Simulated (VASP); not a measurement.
# TiOs in VASP: work function with PBE

Aim: the work function of TiOs with PBE.

Everything below comes from runs of VASP 6.6.1. Logs are shortened: lines on timing, memory, paths and dates and some standing lists are left out, and cuts for length are marked.

### 1 The undisturbed slab

The cell holds a slab with vacuum, 12 atoms: a = 3.080 Å, b = 4.356 Å, c = 25.889 Å, α = 90.00°, β = 90.00°, γ = 90.00°.

### 2 Work function, PBE (the (1 1 0) slab of TiOs, cut from the database cell, not relaxed)

Input file INCAR:

```
SYSTEM = TiOs
PREC     = Accurate       ! precision mode
ENCUT    = 520            ! plane-wave cutoff, eV
EDIFF    = 1E-6           ! SCF threshold, eV
ISMEAR   = 0              ! smearing method
SIGMA    = 0.05           ! smearing width, eV
LREAL    = .FALSE.        ! projectors in reciprocal space
LASPH    = .TRUE.         ! aspherical terms in the spheres
NELM     = 80             ! most SCF steps
ALGO     = Normal         ! electronic algorithm
ISIF     = 2              ! what is computed and relaxed
LWAVE    = .FALSE.        ! write WAVECAR
LCHARG   = .TRUE.         ! write CHGCAR
LDIPOL   = .TRUE.       
IDIPOL   = 3            
DIPOL    = 0.5 0.5 0.500
GGA      = PE             ! functional
LELF     = .TRUE.         ! ELF
LVHAR    = .TRUE.       
LVACPOTAV= .TRUE.
```

Input file KPOINTS:

```
regular mesh
0
G
  9 6 1
  0 0 0
```

Input file POSCAR:

```
TiOs
1.0
    3.0800000000      0.0000000000      0.0000000000
    0.0000000000      4.3557777721      0.0000000000
    0.0000000000      0.0000000000     25.8894444303
Ti Os
6 6
Direct
    0.5000000000      0.0000000000      0.2896933544
    0.5000000000      0.5000000000      0.3738160126
    0.5000000000      0.0000000000      0.4579386709
    0.5000000000      0.5000000000      0.5420613291
    0.5000000000      0.0000000000      0.6261839874
    0.5000000000      0.5000000000      0.7103066456
    0.0000000000      0.5000000000      0.2896933544
    0.0000000000      0.0000000000      0.3738160126
    0.0000000000      0.5000000000      0.4579386709
    0.0000000000      0.0000000000      0.5420613291
    0.0000000000      0.5000000000      0.6261839874
    0.0000000000      0.0000000000      0.7103066456
```

Potentials or basis: VASP PAW PBE potentials, release 64 (Ti_sv, Os).

Launch:

```sh
cat potpaw_PBE.64/Ti_sv/POTCAR potpaw_PBE.64/Os/POTCAR > POTCAR
mpirun -np 1 vasp_std > vasp.out
```

OUTCAR:

```text
SYSTEM = TiOs
   PREC = Accurate
   ENCUT = 520
   EDIFF = 1E-6
   ISMEAR = 0
   LREAL = .FALSE.
   LASPH = .TRUE.
   NELM = 80
   ISIF = 2
   GGA = PE

 ion  position               nearest neighbor table
   1  0.500  0.000  0.290-   8 2.67   8 2.67   7 2.67   7 2.67   7 2.67   7 2.67
   2  0.500  0.500  0.374-   7 2.67   7 2.67   8 2.67   8 2.67   8 2.67   8 2.67   9 2.67   9 2.67

   3  0.500  0.000  0.458-  10 2.67  10 2.67   9 2.67   9 2.67   9 2.67   9 2.67   8 2.67   8 2.67

   4  0.500  0.500  0.542-   9 2.67   9 2.67  10 2.67  10 2.67  10 2.67  10 2.67  11 2.67  11 2.67

   5  0.500  0.000  0.626-  12 2.67  12 2.67  11 2.67  11 2.67  11 2.67  11 2.67  10 2.67  10 2.67

   6  0.500  0.500  0.710-  11 2.67  11 2.67  12 2.67  12 2.67  12 2.67  12 2.67
   7  0.000  0.500  0.290-   2 2.67   2 2.67   1 2.67   1 2.67   1 2.67   1 2.67   8 3.08   8 3.08

   8  0.000  0.000  0.374-   1 2.67   1 2.67   2 2.67   2 2.67   2 2.67   2 2.67   3 2.67   3 2.67
                             7 3.08   7 3.08   9 3.08   9 3.08
   9  0.000  0.500  0.458-   4 2.67   4 2.67   3 2.67   3 2.67   3 2.67   3 2.67   2 2.67   2 2.67
                            10 3.08  10 3.08   8 3.08   8 3.08
  10  0.000  0.000  0.542-   3 2.67   3 2.67   4 2.67   4 2.67   4 2.67   4 2.67   5 2.67   5 2.67
                             9 3.08   9 3.08  11 3.08  11 3.08
  11  0.000  0.500  0.626-   6 2.67   6 2.67   5 2.67   5 2.67   5 2.67   5 2.67   4 2.67   4 2.67
                            12 3.08  12 3.08  10 3.08  10 3.08
  12  0.000  0.000  0.710-   5 2.67   5 2.67   6 2.67   6 2.67   6 2.67   6 2.67  11 3.08  11 3.08

  LATTYP: Found a simple orthorhombic cell.
 ALAT       =     3.0800000000
 B/A-ratio  =     1.4142135624
 C/A-ratio  =     8.4056637761

  Lattice vectors:

 A1 = (   3.0800000000,   0.0000000000,   0.0000000000)
 A2 = (   0.0000000000,   4.3557777721,   0.0000000000)
 A3 = (   0.0000000000,   0.0000000000,  25.8894444303)

Analysis of symmetry for initial positions (statically):
=====================================================================
 Subroutine PRICEL returns:
 Original cell was already a primitive cell.

 Routine SETGRP: Setting up the symmetry group for a
 simple orthorhombic supercell.

 Subroutine GETGRP returns: Found  8 space group operations
 (whereof  4 operations were pure point group operations)
 out of a pool of  8 trial point group operations.

The static configuration has the point symmetry C_2v.
 The point group associated with its full space group is D_2h.

[... 145 lines left out ...]
   IALGO  =     38    algorithm
   IMIX   =      4    mixing-type and parameters
     AMIX     =   0.40;   BMIX     =  1.00
     AMIX_MAG =   1.60;   BMIX_MAG =  1.00
  volume/ion in A,a.u.               =      28.94       195.32
  Fermi-wavevector in a.u.,A,eV,Ry     =   1.148741  2.170806 17.954334  1.319606
  Thomas-Fermi vector in A             =   2.285415
   LORBIT       =      0    0 simple, 1 ext, 2 COOP (PROOUT), +10 PAW based schemes
   GGA     = PE    functional components
   LHFCALC =     F    Hartree Fock is set to
   AEXX    =    0.0000 exact exchange contribution
   IVDW    =     0    specifies the selected vdW correction
   LEPSILON=     F    determine dielectric tensor
   LRPA    =     F    only Hartree local field effects (RPA)
 non-spin polarized calculation
 Gauss-broadening in eV      SIGMA  =   0.05
  energy-cutoff  :      520.00
  volume of cell :      347.33
 maximum number of plane-waves:      9460
 NGX is ok and might be reduce to    24
   NGX = 11   NGY = 17   NGZ = 97

 dipolmoment           0.000000      0.000000      0.000000 electrons x Angstroem

 number of electron     120.0000048 magnetization

 dipolmoment           0.000000      0.000000     -0.000000 electrons x Angstroem

 Free energy of the ion-electron system (eV)
  ---------------------------------------------------
  ext. energy  EPLUGINS =         0.00000000
  ---------------------------------------------------
  free energy    TOTEN  =      -118.11356746 eV

  energy without entropy =     -118.10930085  energy(sigma->0) =     -118.11143416

 E-fermi :   2.3852     XC(G=0):  -7.4323

 val. band max:        2.3328020785   @ k =   0.3333   0.0000   0.0000
 cond. band min:       2.3896827016   @ k =   0.2222   0.0000   0.0000
 fundamental gap:      0.0568806231
 Fermi energy:         2.3851952375

 k-point     1 :       0.0000    0.0000    0.0000
  band No.  band energies     occupation
      1     -54.7296      2.00000
      2     -54.7083      2.00000
      3     -54.6411      2.00000
      4     -54.6410      2.00000
      5     -54.6172      2.00000
      6     -54.6172      2.00000
[... 1489 lines left out ...]
     71       4.3312      0.00000
     72       4.3323      0.00000

------------------------ aborting loop because EDIFF is reached ----------------------------------------

  FORCE on cell =-STRESS in cart. coord.  units (eV):
  Direction    XX          YY          ZZ          XY          YZ          ZX
  --------------------------------------------------------------------------------------
  -------------------------------------------------------------------------------------
  Total       -3.6708885     -2.6407652     -1.6946847      0.0000000      0.0000000      0.0000000
  in kB      -16.9333395    -12.1815121     -7.8173638      0.0000000      0.0000000      0.0000000
  external PRESSURE =     -12.3107385 kB  Pullay stress =       0.0000000 kB

 VOLUME and BASIS-vectors are now :
 -----------------------------------------------------------------------------
  energy-cutoff  :      520.00
  volume of cell :      347.33
      direct lattice vectors                 reciprocal lattice vectors
     3.080000000  0.000000000  0.000000000     0.324675325  0.000000000  0.000000000
     0.000000000  4.355777772  0.000000000     0.000000000  0.229580124  0.000000000
     0.000000000  0.000000000 25.889444430     0.000000000  0.000000000  0.038625781

 POSITION                                       TOTAL-FORCE (eV/Angst)
 -----------------------------------------------------------------------------------
      1.54000      0.00000      7.50000         0.000000      0.000000     -0.613145
      1.54000      2.17789      9.67789         0.000000      0.000000     -1.102534
      1.54000      0.00000     11.85578         0.000000      0.000000     -0.008226
      1.54000      2.17789     14.03367         0.000000      0.000000      0.008226
      1.54000      0.00000     16.21156         0.000000      0.000000      1.102534
      1.54000      2.17789     18.38944         0.000000      0.000000      0.613145
      0.00000      2.17789      7.50000         0.000000      0.000000      1.375849
      0.00000      0.00000      9.67789         0.000000      0.000000      0.036456
      0.00000      2.17789     11.85578         0.000000      0.000000      0.117377
      0.00000      0.00000     14.03367         0.000000      0.000000     -0.117377
      0.00000      2.17789     16.21156         0.000000      0.000000     -0.036456
      0.00000      0.00000     18.38944         0.000000      0.000000     -1.375849
 -----------------------------------------------------------------------------------
    total drift:                                0.000000     -0.000000     -0.000000

  FREE ENERGIE OF THE ION-ELECTRON SYSTEM (eV)
  ---------------------------------------------------
  free  energy   TOTEN  =      -118.1135674580 eV

  energy  without entropy=     -118.1093008543  energy(sigma->0) =     -118.11143416

 vacuum level on the upper side and lower side of the slab         7.341         7.341
```

OSZICAR:

```text
N       E                     dE             d eps       ncg     rms          rms(c)
DAV:   1     0.151895870353E+04    0.15190E+04   -0.59542E+04  3064   0.172E+03
DAV:   2     0.113120415670E+03   -0.14058E+04   -0.13687E+04  2904   0.561E+02
DAV:   3    -0.973399976707E+02   -0.21046E+03   -0.20431E+03  4624   0.186E+02
[... 20 lines left out ...]
DAV:  24    -0.118113493185E+03   -0.84504E-04   -0.69347E-06  3048   0.161E-02    0.313E-03
DAV:  25    -0.118113521994E+03   -0.28810E-04   -0.10228E-06  2112   0.526E-03    0.321E-03
DAV:  26    -0.118113552007E+03   -0.30013E-04   -0.12221E-06  2144   0.352E-03    0.257E-03
DAV:  27    -0.118113567015E+03   -0.15008E-04   -0.85450E-07  2112   0.600E-03    0.191E-03
DAV:  28    -0.118113567458E+03   -0.44266E-06   -0.18819E-07  1960   0.205E-03
   1 F= -.11811357E+03 E0= -.11811143E+03  d E =-.426660E-02
```

stdout:

```text
POSCAR found type information on POSCAR TiOs
 POSCAR found :  2 types and      12 ions
 scaLAPACK will be used
 LDA part: xc-table for (Slater+PW92), standard interpolation
 POSCAR, INCAR and KPOINTS ok, starting setup
 FFT: planning ... GRIDC
 FFT: planning ... GRID_SOFT
 FFT: planning ... GRID
 WAVECAR not read
 entering main loop
 -----------------------------------------------------------------------------
|                                                                             |
|           W    W    AA    RRRRR   N    N  II  N    N   GGGG   !!!           |
|           W    W   A  A   R    R  NN   N  II  NN   N  G    G  !!!           |
|           W    W  A    A  R    R  N N  N  II  N N  N  G       !!!           |
|           W WW W  AAAAAA  RRRRR   N  N N  II  N  N N  G  GGG   !            |
|           WW  WW  A    A  R   R   N   NN  II  N   NN  G    G                |
|           W    W  A    A  R    R  N    N  II  N    N   GGGG   !!!           |
|                                                                             |
|     Did not find any points to average over, which means that no vacuum     |
|     field-free region was found. Please increase the size of  your cell     |
|     in the dimension of the dipole correction to obtain accurate            |
|     workfunction values.                                                    |
|                                                                             |
 -----------------------------------------------------------------------------
```

It took 14 min on 1 thread of Intel Xeon Platinum 8488C (Sapphire Rapids), shared host; peak memory 0.62 GiB.

Results:

| Property | Result |
| --- | --- |
| Free energy | -118.1136 eV |
| Largest force | 1.376 eV/Å |
| Band gap on the k mesh | none (metal or under the smearing width) |
| Work function of the upper face | 4.96 eV |
| Work function of the lower face | 4.96 eV |

Forces on the atoms (eV/Å):
```
Ti   0.000  0.000 -0.613
Ti   0.000  0.000 -1.103
Ti   0.000  0.000 -0.008
Ti   0.000  0.000  0.008
Ti   0.000  0.000  1.103
Ti   0.000  0.000  0.613
Os   0.000  0.000  1.376
Os   0.000  0.000  0.036
Os   0.000  0.000  0.117
Os   0.000  0.000 -0.117
Os   0.000  0.000 -0.036
Os   0.000  0.000 -1.376
```

Levels at points of the mesh, in eV from the Fermi level:
| k point | band 57 | band 58 | band 59 | band 60 | band 61 | band 62 | band 63 | band 64 |
| --- | --- | --- | --- | --- | --- | --- | --- | --- |
| (0.00, 0.00, 0.00) | -0.53 | -0.36 | 0.05 | 0.43 | 0.81 | 0.83 | 1.00 | 1.24 |
| (0.00, 0.50, 0.00) | -0.80 | -0.80 | -0.51 | -0.51 | -0.35 | -0.35 | -0.17 | -0.17 |

Spin-orbit coupling is left out, which matters for the levels of Os.
